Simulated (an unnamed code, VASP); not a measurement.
# Cross-check of AlB15N15 between VASP and the unnamed code

Aim: how closely do two programs agree when they are given the same cell, functional and k mesh? The structure shown is the end of the unnamed-code relaxation below.

Calculated with the unnamed code; plane waves, with VASP 6.6.1 beside it; electric field gradients at PBE and electric field gradients at r2SCAN.

## (1) Starting point

The cell holds 31 atoms: 15 N, 1 Al and 15 B. Its edges and angles: a = 6.261 Å, b = 6.261 Å, c = 6.261 Å, α = 109.5°, β = 109.5°, γ = 109.5°. It derives from BN (Qingsongite). Nearest the centre at fractional (0.500, 0.250, 0.250): Al16 at 0.59 Å, N11 at 1.65 Å, N13 at 1.65 Å, N10 at 1.65 Å, B21 at 2.52 Å, B22 at 2.52 Å, B23 at 2.52 Å, B28 at 2.57 Å. The cell carries charge −1.

Coordinates:

```
N Al B
1.0
    -3.61500    3.61500    3.61500
     3.61500   -3.61500    3.61500
     3.61500    3.61500   -3.61500
N Al B
15 1 15
Direct
  0.75770 0.00044 0.50527
  0.75770 0.50527 0.00044
  0.00726 0.75483 0.49956
  0.75363 0.74883 0.74883
  0.00537 0.00134 0.25000
  0.00537 0.25000 0.00134
  0.25403 0.49866 0.49866
  0.00726 0.49956 0.75483
  0.25480 0.75117 0.25000
  0.24349 0.98405 0.98405
  0.50944 0.25000 0.51595
  0.25480 0.25000 0.75117
  0.50944 0.51595 0.25000
  0.50243 0.74517 0.99473
  0.50243 0.99473 0.74517
  0.59407 0.25000 0.25000
  0.00615 0.25000 0.75136
  0.01307 0.51210 0.51210
  0.00615 0.75136 0.25000
  0.25275 0.99762 0.74782
  0.00750 0.99973 0.99973
  0.25777 0.25000 0.50027
  0.25777 0.50027 0.25000
  0.50479 0.74864 0.74864
  0.25275 0.74782 0.99762
  0.50513 0.00020 0.50238
  0.75493 0.49980 0.75218
  0.50513 0.50238 0.00020
  0.75493 0.75218 0.49980
  0.75097 0.98790 0.25000
  0.75097 0.25000 0.98790
```

## (2) the unnamed code: relaxation, PBE

The unnamed code runs on its default PAW (the set named soft_2) files.

This run makes the geometry at which the two programs are then compared.

Input file input.yaml:

```yaml
crystal:
  lattice:
    - [-3.615, 3.615, 3.615]
    - [3.615, -3.615, 3.615]
    - [3.615, 3.615, -3.615]
  atoms:
    - { symbol: "N", position: [0.75, 0.0, 0.5] }
    - { symbol: Al, position: [0.75, 0.25, 0.25] }
    - { symbol: "N", position: [0.75, 0.5, 0.0] }
    - { symbol: "N", position: [0.0, 0.75, 0.5] }
    - { symbol: "N", position: [0.75, 0.75, 0.75] }
    - { symbol: "N", position: [0.0, 0.0, 0.25] }
    - { symbol: "N", position: [0.0, 0.25, 0.0] }
    - { symbol: "N", position: [0.25, 0.5, 0.5] }
    - { symbol: "N", position: [0.0, 0.5, 0.75] }
    - { symbol: "N", position: [0.25, 0.75, 0.25] }
    - { symbol: "N", position: [0.25, 0.0, 0.0], spin: 0.6666666666667 }
    - { symbol: "N", position: [0.5, 0.25, 0.5], spin: 0.6666666666667 }
    - { symbol: "N", position: [0.25, 0.25, 0.75] }
    - { symbol: "N", position: [0.5, 0.5, 0.25], spin: 0.6666666666667 }
    - { symbol: "N", position: [0.5, 0.75, 0.0] }
    - { symbol: "N", position: [0.5, 0.0, 0.75] }
    - { symbol: B, position: [0.0, 0.25, 0.75] }
    - { symbol: B, position: [0.0, 0.5, 0.5] }
    - { symbol: B, position: [0.0, 0.75, 0.25] }
    - { symbol: B, position: [0.25, 0.0, 0.75] }
    - { symbol: B, position: [0.0, 0.0, 0.0] }
    - { symbol: B, position: [0.25, 0.25, 0.5] }
    - { symbol: B, position: [0.25, 0.5, 0.25] }
    - { symbol: B, position: [0.5, 0.75, 0.75] }
    - { symbol: B, position: [0.25, 0.75, 0.0] }
    - { symbol: B, position: [0.5, 0.0, 0.5] }
    - { symbol: B, position: [0.75, 0.5, 0.75] }
    - { symbol: B, position: [0.5, 0.5, 0.0] }
    - { symbol: B, position: [0.75, 0.75, 0.5] }
    - { symbol: B, position: [0.75, 0.0, 0.25] }
    - { symbol: B, position: [0.75, 0.25, 0.0] }
magnetization:
  spin_polarized: true
  initial_magnetization: 2
  spin_locking: { lock_magnetization: hard }
total_charge: -1
kpoints:
  mp_grid: { grid: [2, 2, 2] }
scf:
  lower_state_search: "off"
  occupations: { method: fermi_dirac, width: 0.01 }
hamiltonian:
  xc: pbe
output:
  efg:
    contact_densities: true
    quadrupole_moments_barn: { "N": 0.02044, Al: 0.1466, B: 0.04059 }
  forces: true
relax:
  f_tol: 0.03
  max_steps: 40
```

Launch:

```
dft run input.yaml --threads 4 --pin off --max-ram 9216MiB --backend cpu --events-out ev --progress --plain --runs-dir out
```

Numbers of over 12 decimals in the logs are rounded to 6 here.

Log:

```text
Engine: dft, aarch64-unknown-linux-gnu
Pseudopotentials: kind: paw
Pseudopotential: N, paw, valence charge 5, recommended cutoff 420 eV (normal), N.paw
Pseudopotential: Al, paw, valence charge 3, recommended cutoff 420 eV (normal), Al.paw
Pseudopotential: B, paw, valence charge 3, recommended cutoff 420 eV (normal), B.paw
Functional definition: PBE
  parameter kappa = 0.804
  parameter beta = 0.066725
  exchange = pbe_x(kappa = kappa, mu = beta*pi^2/3)
  correlation = pbe_c(beta = beta)
Crystal: 31 atoms, lattice volume = 188.967 Å³
Basis set: ecut = 420 eV, 3589 PW (Γ), exchange–correlation on 90×90×90 points (8 copies of the dense FFT grid, shifted against one another)
Bands: 94, of which v1, the nominal top of the filled ones, is band 62 counted from 1 (61 counted from 0)
Symmetry: 6 space group operations
Space group: R3m (ITA 160), of the structure as read, at distance tolerance 5.7e-5 Å
Magnetic group: BNS 160.65 (UNI 1295), of the structure as read, at distance tolerance 5.7e-5 Å
k-points: 4 of 8
Non-local potential: N, projectors of the file, l = 0: 2, l = 1: 2, l = 2: 1
Non-local potential: Al, projectors of the file, l = 0: 2, l = 1: 2, l = 2: 1
Non-local potential: B, projectors of the file, l = 0: 2, l = 1: 2, l = 2: 1
PAW form: soft (Blöchl's): semilocal exchange-correlation on the pseudo side does not see the compensation charge
PAW one-centre angular grid: N, 110 points (default); XC on 64 Gauss nodes
PAW one-centre angular grid: Al, 110 points (default); XC on 64 Gauss nodes
PAW one-centre angular grid: B, 110 points (default); XC on 64 Gauss nodes
Initial density: superposition of atomic densities (chi_scale 0.1, normalization cell, long waves kept (reshape's long-wave potential 0.10 eV rms))
Starting moments: Σ|m| = 2 μB on 3 of 31 sites
Initial wavefunctions: pseudopotential atomic-orbital guess
Functional: x = pbe(κ = 0.804, μ = 0.219515), c = pbe(β = 0.066725)
SCF iter   1: F=—  HF=-8651.037524 eV  |F-HF|=—  |Δ(HF+E_count)|=         —  Δρ=7.30e-2 (↑7.25e-2 ↓7.30e-2)  dr2=4.15e1  dr2_m=3.79e-1  M=2.000 μB ∫|m|=2.076 μB  β_m=0.30  ethr=3.10e-3  ⟨swp⟩=6.0  Hψ=3207  notcnv=0  defer=104
preconditioner: auto → Resta (q_TF=auto, 2.543 Å⁻¹)  ε∞=4.1  [insulator: Δε(μ)=0.806 eV  Ē_g=17.035 eV  σ=0.010 eV  W_gap=1.00  n_scr=54 (ndim 8)  ℏωp=30.1 eV  f_vac=0.000  D(μ)=0.00/eV (n_scr^D=0)  ε∞_Penn≈4.1]
spin=Collinear: Resta preconditioning applied to the charge; magnetization (m = ρ↑ − ρ↓) channel mixes plain (no charge-response kernel on spin).
SCF iter   2: F=—  HF=-8642.929612 eV  |F-HF|=—  |Δ(HF+E_count)|=    8.11e0  Δρ=4.91e-2 (↑4.91e-2 ↓4.57e-2)  dr2=1.56e1  dr2_m=1.92e-1  M=2.000 μB ∫|m|=2.090 μB  β_m=0.53  ethr=3.10e-3  ⟨swp⟩=3.0  Hψ=1321  notcnv=0  defer=210
SCF iter   3: F=—  HF=-8639.065893 eV  |F-HF|=—  |Δ(HF+E_count)|=    3.86e0  Δρ=2.55e-2 (↑1.46e-2 ↓2.55e-2)  dr2=1.88e0  dr2_m=3.61e-1  M=2.000 μB ∫|m|=2.155 μB  β_m=0.77  ethr=3.10e-3  ⟨swp⟩=3.5  Hψ=1283  notcnv=0  defer=198
SCF iter   4: F=—  HF=-8639.130830 eV  |F-HF|=—  |Δ(HF+E_count)|=   6.49e-2  Δρ=1.21e-2 (↑8.85e-3 ↓1.21e-2)  dr2=9.66e-1  dr2_m=1.67e-2  M=2.000 μB ∫|m|=2.050 μB  β_m=0.68  ethr=1.52e-3  ⟨swp⟩=3.2  Hψ=1218  notcnv=0  defer=198
SCF iter   5: F=—  HF=-8638.995460 eV  |F-HF|=—  |Δ(HF+E_count)|=   1.35e-1  Δρ=2.89e-3 (↑1.69e-3 ↓2.89e-3)  dr2=3.42e-2  dr2_m=3.57e-3  M=2.000 μB ∫|m|=2.059 μB  β_m=0.66  ethr=7.79e-4  ⟨swp⟩=2.5  Hψ=1041  notcnv=0  defer=198
SCF iter   6: F=—  HF=-8638.997915 eV  |F-HF|=—  |Δ(HF+E_count)|=   2.46e-3  Δρ=1.12e-3 (↑8.79e-4 ↓1.12e-3)  dr2=5.96e-3  dr2_m=3.20e-4  M=2.000 μB ∫|m|=2.047 μB  β_m=0.76  ethr=2.76e-5  ⟨swp⟩=2.8  Hψ=1078  notcnv=0  defer=198
SCF iter   7: F=—  HF=-8638.998642 eV  |F-HF|=—  |Δ(HF+E_count)|=   7.27e-4  Δρ=3.02e-4 (↑2.30e-4 ↓3.02e-4)  dr2=3.28e-4  dr2_m=5.31e-5  M=2.000 μB ∫|m|=2.045 μB  β_m=0.78  ethr=4.81e-6  ⟨swp⟩=2.2  Hψ=994  notcnv=0  defer=198
SCF iter   8: F=—  HF=-8638.998789 eV  |F-HF|=—  |Δ(HF+E_count)|=   1.47e-4  Δρ=1.33e-4 (↑6.73e-5 ↓1.33e-4)  dr2=6.31e-5  dr2_m=9.38e-6  M=2.000 μB ∫|m|=2.043 μB  β_m=0.82  ethr=2.65e-7  ⟨swp⟩=2.0  Hψ=945  notcnv=0  defer=198
iter 9 did not close the SCF: its close was put off for a magnetic moment that had not settled (scf_convergence_deferred on its scf_iter line)
SCF iter   9: F=-8638.998793 eV  HF=-8638.998799 eV  |F-HF|=5.92e-6  |Δ(HF+E_count)|=   9.80e-6  Δρ=4.59e-5 (↑2.00e-5 ↓4.59e-5)  dr2=8.43e-6  dr2_m=9.71e-7  M=2.000 μB ∫|m|=2.043 μB  β_m=0.77  ethr=1.81e-8  ⟨swp⟩=3.8  Hψ=1829  notcnv=0
SCF iter  10: F=-8638.998798 eV  HF=-8638.998798 eV  |F-HF|=2.72e-7  |Δ(HF+E_count)|=   6.92e-7  Δρ=1.11e-5 (↑3.42e-6 ↓1.11e-5)  dr2=4.19e-7  dr2_m=6.55e-8  M=2.000 μB ∫|m|=2.042 μB  ethr=6.80e-9  ⟨swp⟩=1.4  Hψ=1776  notcnv=0
SCF 1 converged in 10 iterations: F = -8638.998798 eV  dr2 = 4.19e-7
[...]
atom   4  N  V_zz =    -0.441651   η = 0.6478   by run symmetry: allowed   C_q = -0.2183 MHz
            electrostatic potential = -517.843083 V   contact ρ = 1411.484573 e/Å³   contact ρ_s (e/Å³): all electrons +0.280281, valence +0.310029
  atom   5  N  V_zz =    -0.123122   η = 0.3430   by run symmetry: allowed   C_q = -0.0609 MHz
            electrostatic potential = -517.849219 V   contact ρ = 1411.415861 e/Å³   contact ρ_s (e/Å³): all electrons +0.128617, valence +0.138019
  atom   6  N  V_zz =    +0.349227   η = 0.3579   by run symmetry: allowed   C_q = +0.1726 MHz
[...]
atom  14  N  V_zz =    -4.419207   η = 0.0508   by run symmetry: allowed   C_q = -2.1841 MHz
            electrostatic potential = -518.695121 V   contact ρ = 1411.203025 e/Å³   contact ρ_s (e/Å³): all electrons +0.142655, valence +0.154947
  atom  15  N  V_zz =    -0.441651   η = 0.6478   by run symmetry: allowed   C_q = -0.2183 MHz
            electrostatic potential = -517.843083 V   contact ρ = 1411.484573 e/Å³   contact ρ_s (e/Å³): all electrons +0.280281, valence +0.310029
  atom  16  N  V_zz =    -0.441651   η = 0.6478   by run symmetry: allowed   C_q = -0.2183 MHz
            electrostatic potential = -517.843083 V   contact ρ = 1411.484573 e/Å³   contact ρ_s (e/Å³): all electrons +0.280281, valence +0.310029
  atom  17  B  V_zz =    +0.084654   η = 0.6998   by run symmetry: allowed   C_q = +0.0831 MHz
            electrostatic potential = -327.604987 V   contact ρ = 486.008196 e/Å³   contact ρ_s (e/Å³): all electrons +0.045640, valence +0.047538
  atom  18  B  V_zz =    -1.158413   η = 0.1273   by run symmetry: allowed   C_q = -1.1369 MHz
            electrostatic potential = -328.485796 V   contact ρ = 486.074718 e/Å³   contact ρ_s (e/Å³): all electrons +0.994347, valence +1.120770
  atom  19  B  V_zz =    +0.084654   η = 0.6998   by run symmetry: allowed   C_q = +0.0831 MHz
            electrostatic potential = -327.604987 V   contact ρ = 486.008196 e/Å³   contact ρ_s (e/Å³): all electrons +0.045640, valence +0.047538
  atom  20  B  V_zz =    -0.308268   η = 0.6795   by run symmetry: allowed   C_q = -0.3026 MHz
            electrostatic potential = -327.774286 V   contact ρ = 486.021997 e/Å³   contact ρ_s (e/Å³): all electrons +0.100366, valence +0.106445
  atom  21  B  V_zz =    -0.237796   η = 0.0210   by run symmetry: allowed   C_q = -0.2334 MHz
            electrostatic potential = -327.544508 V   contact ρ = 485.932483 e/Å³   contact ρ_s (e/Å³): all electrons +0.018486, valence +0.020679
  atom  22  B  V_zz =    -0.237796   η = 0.0210   by run symmetry: allowed   C_q = -0.2334 MHz
            electrostatic potential = -327.544508 V   contact ρ = 485.932483 e/Å³   contact ρ_s (e/Å³): all electrons +0.018486, valence +0.020679
  atom  23  B  V_zz =    -0.237796   η = 0.0210   by run symmetry: allowed   C_q = -0.2334 MHz
            electrostatic potential = -327.544508 V   contact ρ = 485.932483 e/Å³   contact ρ_s (e/Å³): all electrons +0.018486, valence +0.020679
  atom  24  B  V_zz =    +0.084654   η = 0.6998   by run symmetry: allowed   C_q = +0.0831 MHz
            electrostatic potential = -327.604987 V   contact ρ = 486.008196 e/Å³   contact ρ_s (e/Å³): all electrons +0.045640, valence +0.047538
  atom  25  B  V_zz =    -0.308268   η = 0.6795   by run symmetry: allowed   C_q = -0.3026 MHz
            electrostatic potential = -327.774286 V   contact ρ = 486.021997 e/Å³   contact ρ_s (e/Å³): all electrons +0.100366, valence +0.106445
  atom  26  B  V_zz =    -0.308268   η = 0.6795   by run symmetry: allowed   C_q = -0.3026 MHz
            electrostatic potential = -327.774286 V   contact ρ = 486.021997 e/Å³   contact ρ_s (e/Å³): all electrons +0.100366, valence +0.106445
  atom  27  B  V_zz =    -0.308268   η = 0.6795   by run symmetry: allowed   C_q = -0.3026 MHz
            electrostatic potential = -327.774286 V   contact ρ = 486.021997 e/Å³   contact ρ_s (e/Å³): all electrons +0.100366, valence +0.106445
  atom  28  B  V_zz =    -0.308268   η = 0.6795   by run symmetry: allowed   C_q = -0.3026 MHz
            electrostatic potential = -327.774286 V   contact ρ = 486.021997 e/Å³   contact ρ_s (e/Å³): all electrons +0.100366, valence +0.106445
  atom  29  B  V_zz =    -0.308268   η = 0.6795   by run symmetry: allowed   C_q = -0.3026 MHz
            electrostatic potential = -327.774286 V   contact ρ = 486.021997 e/Å³   contact ρ_s (e/Å³): all electrons +0.100366, valence +0.106445
  atom  30  B  V_zz =    -1.158413   η = 0.1273   by run symmetry: allowed   C_q = -1.1369 MHz
            electrostatic potential = -328.485796 V   contact ρ = 486.074718 e/Å³   contact ρ_s (e/Å³): all electrons +0.994347, valence +1.120770
  atom  31  B  V_zz =    -1.158413   η = 0.1273   by run symmetry: allowed   C_q = -1.1369 MHz
            electrostatic potential = -328.485796 V   contact ρ = 486.074718 e/Å³   contact ρ_s (e/Å³): all electrons +0.994347, valence +1.120770
--- Relaxed structure (8 steps of the walk, 8 accepted, 0 SCFs on fresh bases) ---
  F+E_penalty+E_count = -8652.28096950 eV   max|allowed force component| = 1.391e-2 eV/Å
  atoms:
    - { symbol: N, position: [0.757705, 0.000443086, 0.505273] }
    - { symbol: Al, position: [0.594074, 0.250000, 0.250000] }
    - { symbol: N, position: [0.757705, 0.505273, 0.000443086] }
    - { symbol: N, position: [0.00726177, 0.754830, 0.499557] }
    - { symbol: N, position: [0.753630, 0.748831, 0.748831] }
    - { symbol: N, position: [0.00537104, 0.00133886, 0.250000] }
    - { symbol: N, position: [0.00537104, 0.250000, 0.00133886] }
    - { symbol: N, position: [0.254032, 0.498661, 0.498661] }
    - { symbol: N, position: [0.00726177, 0.499557, 0.754830] }
    - { symbol: N, position: [0.254799, 0.751169, 0.250000] }
    - { symbol: N, position: [0.243488, -0.015953, -0.015953] }
    - { symbol: N, position: [0.509441, 0.250000, 0.515953] }
    - { symbol: N, position: [0.254799, 0.250000, 0.751169] }
    - { symbol: N, position: [0.509441, 0.515953, 0.250000] }
    - { symbol: N, position: [0.502432, 0.745170, -0.00527285] }
    - { symbol: N, position: [0.502432, -0.00527285, 0.745170] }
    - { symbol: B, position: [0.00614986, 0.250000, 0.751356] }
    - { symbol: B, position: [0.013069, 0.512101, 0.512101] }
    - { symbol: B, position: [0.00614986, 0.751356, 0.250000] }
    - { symbol: B, position: [0.252747, -0.00238187, 0.747815] }
    - { symbol: B, position: [0.00749878, -0.000273357, -0.000273357] }
    - { symbol: B, position: [0.257772, 0.25, 0.500273] }
    - { symbol: B, position: [0.257772, 0.500273, 0.25] }
    - { symbol: B, position: [0.504794, 0.748644, 0.748644] }
    - { symbol: B, position: [0.252747, 0.747815, -0.00238187] }
    - { symbol: B, position: [0.505129, 0.00019711, 0.502382] }
    - { symbol: B, position: [0.754932, 0.499803, 0.752185] }
    - { symbol: B, position: [0.505129, 0.502382, 0.00019711] }
    - { symbol: B, position: [0.754932, 0.752185, 0.499803] }
    - { symbol: B, position: [0.750968, -0.012101, 0.250000] }
    - { symbol: B, position: [0.750968, 0.250000, -0.012101] }
```

Elapsed: 32 s, on 4 threads of Arm Neoverse N1, shared host; peak memory 0.69 GiB.

(Part 1 of 3 ends here.)

[Lines on the potential files, build, host, timing and source positions are cut from VASP's logs without a mark.]

[Logs are printed without paths, hosts, clocks, repeated set-up lines and the standing remarks that a program may print on its own settings, such as how far it seeks lower states.]

[Hosts, paths, dates, database ids (printed as entryN), source tags and the programs' standing remarks are cut or masked in the printed files.]
